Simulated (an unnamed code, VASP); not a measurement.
**SiC (Moissanite) in two plane-wave programs**

Aim: how closely do two programs agree when they are given the same cell, functional and k mesh? The cell is taken from a series of VASP runs on this material, whose earlier steps may have relaxed, scaled or displaced it; both programs get it as it stands.

Program: the unnamed code. Level of theory: plane waves, with VASP 6.6.1 beside it; zone-centre phonons at r2SCAN. Results are calculated unless marked as measured.

**1. The structure**

It takes space group P6_3mc (No. 186, hexagonal). Conventional cell: a = 3.074 Å, b = 3.074 Å, c = 5.047 Å, α = 90.00°, β = 90.00°, γ = 120.00°. Si has 4 C at 1.88 to 1.90 Å nearest. Nearest to C lie 4 Si at 1.88 to 1.90 Å. Farther neighbours are not listed.

**2. The unnamed code: zone-centre phonons, r2SCAN**

The unnamed code runs on its default PAW (the set named soft_2) files.

Second derivatives magnify differences that forces hide, and they need a tight electronic threshold.

input.yaml reads:

```yaml
crystal:
  lattice:
    - [3.0744448266, 0.0, 0.0]
    - [-1.5372224133, 2.6625473223, 0.0]
    - [0.0, 0.0, 5.0469696062]
  atoms:
    - { symbol: Si, position: [0.6666666667, 0.3333333333, 0.5045987408] }
    - { symbol: Si, position: [0.3333333333, 0.6666666667, 0.0045987408] }
    - { symbol: C, position: [0.6666666667, 0.3333333333, 0.8804012592] }
    - { symbol: C, position: [0.3333333333, 0.6666666667, 0.3804012592] }
hamiltonian:
  xc: r2scan
  pseudopotentials: { kind: paw }
kpoints:
  mp_grid: { grid: [12, 12, 6] }
scf:
  occupations: { method: gaussian, width: 0.03 }
phonons:
  method: dfpt
  qpoints: [[0, 0, 0]]
```

The run is started by

```console
> dft run input.yaml --threads 4 --pin off --max-ram 9216MiB --backend cpu --events-out ev --progress --plain --runs-dir out
```

Numbers of over 12 decimals in the logs are rounded to 6 here.

The program printed:

```text
Engine: dft, aarch64-unknown-linux-gnu
Pseudopotentials: kind: paw
Pseudopotential: Si, paw, valence charge 4, recommended cutoff 500 eV (meta_gga), Si.paw
Pseudopotential: C, paw, valence charge 4, recommended cutoff 500 eV (meta_gga), C.paw
Functional definition: r2SCAN
  parameter k0 = 0.174
  parameter k1 = 0.065
  parameter a1 = 4.9479
  exchange = r2scan_x(k0 = k0, k1 = k1, a1 = a1)
  correlation = r2scan_c
Crystal: 4 atoms, lattice volume = 41.314 Å³
Basis set: ecut = 500 eV, 1099 PW (Γ), exchange–correlation on 120×120×200 points (125 copies of the dense FFT grid, shifted against one another)
Bands: 12, of which v1, the nominal top of the filled ones, is band 8 counted from 1 (7 counted from 0)
Symmetry: 12 space group operations
k-points: 242 of 864 (irreducible under 2 space group operations, time reversal used)
Non-local potential: Si, projectors of the file, l = 0: 2, l = 1: 2, l = 2: 2
Non-local potential: C, projectors of the file, l = 0: 2, l = 1: 2, l = 2: 1
PAW form: soft (Blöchl's): semilocal exchange-correlation on the pseudo side does not see the compensation charge
PAW frozen core: Si, regenerated for the run's functional (the file was generated under x = pbe(κ = 0.804, μ = 0.219515), c = pbe(β = 0.066725))
PAW frozen core: C, regenerated for the run's functional (the file was generated under x = pbe(κ = 0.804, μ = 0.219515), c = pbe(β = 0.066725))
PAW one-centre angular grid: Si, 302 points (default); XC on 160 Gauss nodes
PAW one-centre angular grid: C, 302 points (default); XC on 239 of its mesh's 2573 points in the sphere
Initial density: superposition of atomic densities (neutral atoms: chi_scale 0, normalization atom), corrected by the library's trained network
Initial wavefunctions: pseudopotential atomic-orbital guess
Functional: x = r2scan, c = r2scan; τ floored in thin density (d = 2e-4 eV/Å³)
SCF iter   1: F=—  HF=-1782.561928 eV  |F-HF|=—  |Δ(HF+E_count)|=         —  Δρ=5.86e-3  dr2=9.15e-3  dr2_τ=3.91e-1  ethr=1.77e-3  ⟨swp⟩=5.5  Hψ=19763  notcnv=0
preconditioner: auto → none  [insulator: Δε(μ)=2.619 eV  Ē_g=12.764 eV  σ=0.030 eV  W_gap=1.00  n_scr=2 (ndim 8)  ℏωp=23.1 eV  f_vac=0.000  D(μ)=0.00/eV (n_scr^D=0)  ε∞_Penn≈4.3]
SCF iter   2: F=—  HF=-1782.651854 eV  |F-HF|=—  |Δ(HF+E_count)|=   8.99e-2  Δρ=4.03e-3  dr2=3.59e-3  dr2_τ=6.58e-5  ethr=5.72e-5  ⟨swp⟩=2.7  Hψ=8081  notcnv=0
SCF iter   3: F=—  HF=-1782.651757 eV  |F-HF|=—  |Δ(HF+E_count)|=   9.62e-5  Δρ=1.25e-3  dr2=5.65e-4  dr2_τ=1.03e-5  ethr=2.24e-5  ⟨swp⟩=2.0  Hψ=5689  notcnv=0
SCF iter   4: F=—  HF=-1782.651809 eV  |F-HF|=—  |Δ(HF+E_count)|=   5.16e-5  Δρ=1.82e-4  dr2=9.03e-6  dr2_τ=2.60e-6  ethr=3.53e-6  ⟨swp⟩=2.0  Hψ=4702  notcnv=0
SCF iter   5: F=—  HF=-1782.651806 eV  |F-HF|=—  |Δ(HF+E_count)|=   3.24e-6  Δρ=6.27e-5  dr2=1.01e-6  dr2_τ=4.00e-8  ethr=5.64e-8  ⟨swp⟩=2.0  Hψ=4743  notcnv=0
SCF iter   6: F=—  HF=-1782.651807 eV  |F-HF|=—  |Δ(HF+E_count)|=   1.45e-6  Δρ=1.88e-5  dr2=9.46e-8  dr2_τ=1.11e-9  ethr=6.34e-9  ⟨swp⟩=2.0  Hψ=4840  notcnv=0
SCF iter   7: F=—  HF=-1782.651807 eV  |F-HF|=—  |Δ(HF+E_count)|=   2.43e-8  Δρ=4.03e-6  dr2=4.97e-9  dr2_τ=4.85e-11  ethr=5.91e-10  ⟨swp⟩=2.0  Hψ=4840  notcnv=0
SCF iter   8: F=—  HF=-1782.651807 eV  |F-HF|=—  |Δ(HF+E_count)|=  8.67e-10  Δρ=4.27e-7  dr2=6.55e-11  dr2_τ=6.54e-13  ethr=3.11e-11  ⟨swp⟩=2.8  Hψ=4831  notcnv=0
SCF iter   9: F=-1782.651807 eV  HF=-1782.651807 eV  |F-HF|=2.27e-13  |Δ(HF+E_count)|=  5.23e-12  Δρ=2.16e-8  dr2=1.73e-13  dr2_τ=2.95e-15  ethr=1.00e-12  ⟨swp⟩=6.0  Hψ=12725  notcnv=0
SCF 1 converged in 9 iterations: F = -1782.651807 eV  dr2 = 1.73e-13
  greatest PAW one-centre occupation: 0.659 electrons in one spin orbital (limit 2), on the C atom at site 3 (counted from 0), in its partial waves of l = 0
DFPT response loops at Γ: preconditioner auto → Resta (q_TF=auto, 2.329 Å⁻¹)  ε∞=4.8 (no band partly filled); β = 1.00, the filter's whole step (`scf.mixing.beta` (0.50) is not read by the response loops at its default; to damp them type it under 1.00, their step now; it binds the ground state too); Broyden in place of MSR1
SCF converged after 9 iterations
Free energy (F): -1782.651807 eV
Harris-Foulkes:  -1782.651807 eV  (|F-HF|=2.27e-13)
Internal energy: -1782.651807 eV  (E = F + TS)
E sigma→0 (E₀):  -1782.651807 eV
Fermi energy:    10.861106 eV
--- Per-component energies (eV) ---
  E_band       = 51.303983
  E_kinetic    = 272.314751
  E_local      = -208.866858  (includes V_loc(G=0)·N_el)
  E_nonlocal   = 100.704332
  E_hartree    = 65.854755
  E_xc         = -202.814054
  E_vxc        = -237.419995  (∫ρ·V_xc dr)
  E_paw        = -1240.576342  (= ΣΔE_a)
  E_vpaw       = -18.281610  (= ΣTr[D̂ρ^β])
  E_aug_tail   = 0.000016  (compensation charges beyond the density's cutoff)
  E_vtau       = 11.143831  (kinetic-family band-sum trace: ∫τ·v_τ [+ j·A + Jᵃ·Aᵃ] dr)
  E_ewald      = -569.065996
  E_core_change = -0.202413  (= ΣΔE_core)
  E_smearing   = -0.000000  (= −TS)
  E_closure    = 0.000000  (closes the sum)
  Σ components = -1782.651807   (vs F -1782.651807, Δ=0.00e0)
--- Band table (eV; the first three rows and the last of 242) ---
  k-point 0: bands = [... 4 lower, 8.1529, 9.4229, 9.5358, 9.5358, 14.9090, 16.2936, 16.7321, 16.7321]
  k-point 1: bands = [... 4 lower, 8.2327, 8.6552, 9.4279, 9.4279, 15.0390, 16.7754, 16.7754, 16.8755]
  k-point 2: bands = [... 4 lower, 8.4586, 8.4586, 9.1458, 9.1458, 15.4216, 16.7900, 16.9802, 16.9802]
  k-point 241: bands = [... 4 lower, 4.7575, 4.7575, 7.4016, 7.4016, 14.8560, 14.8560, 17.0192, 17.0192]
--- Phonons (Γ-DFPT): 4 representative perturbations + reference, on 242 of 864 k-points (Σ response iterations 23) ---
  k mesh reduced under 2 symmetry operations, with k and −k counted as one. Each operation leaves every solved perturbation unchanged. A smaller set is not considered because the functional reads the kinetic-energy density
  ASR residual: 1.005e-3 → 0.000e0 eV/Å²; symmetrization residual: 1.600e-5 eV/Å²
  ASR residual per site (eV/Å²): 8.14e-5 8.14e-5 1.00e-3 1.00e-3
  Γ frequencies (cm⁻¹): 0.00 0.00 0.00 270.66 270.66 605.17 765.40 765.40 773.69 803.16 803.16 847.11
  non-analytic LO–TO correction: not included (Born effective charges unavailable; polar crystals: no LO–TO splitting at Γ)
--- Phonons (arbitrary-q DFPT): 1 explicit q-point ---
  q = [0, 0, 0] (of the zone-centre solve; hermiticity 5.67e-7, symmetrization 3.27e-7): -0.00 -0.00 0.00 270.66 270.66 605.17 765.40 765.40 773.69 803.16 803.16 847.11
  sum rule: each row above includes the acoustic sum rule's correction from the zone centre's row sums; it moved no ω² by more than (4.77 cm⁻¹)²
```

Run time: 40 s. Hardware: 4 threads of Arm Neoverse V2, shared host; peak memory 1.3 GiB.

The column dr2 measures how far the density is from self-consistency, as an energy; F and HF (Harris–Foulkes) agree once it is small.

(Continued in part 2 of 2.)

[Lines on the potential files, build, host, timing and source positions are cut from VASP's logs without a mark.]

[Logs are printed without paths, hosts, clocks, repeated set-up lines and the standing remarks that a program may print on its own settings, such as how far it seeks lower states.]

[Hosts, paths, dates, database ids (printed as entryN), source tags and the programs' standing remarks are cut or masked in the printed files.]
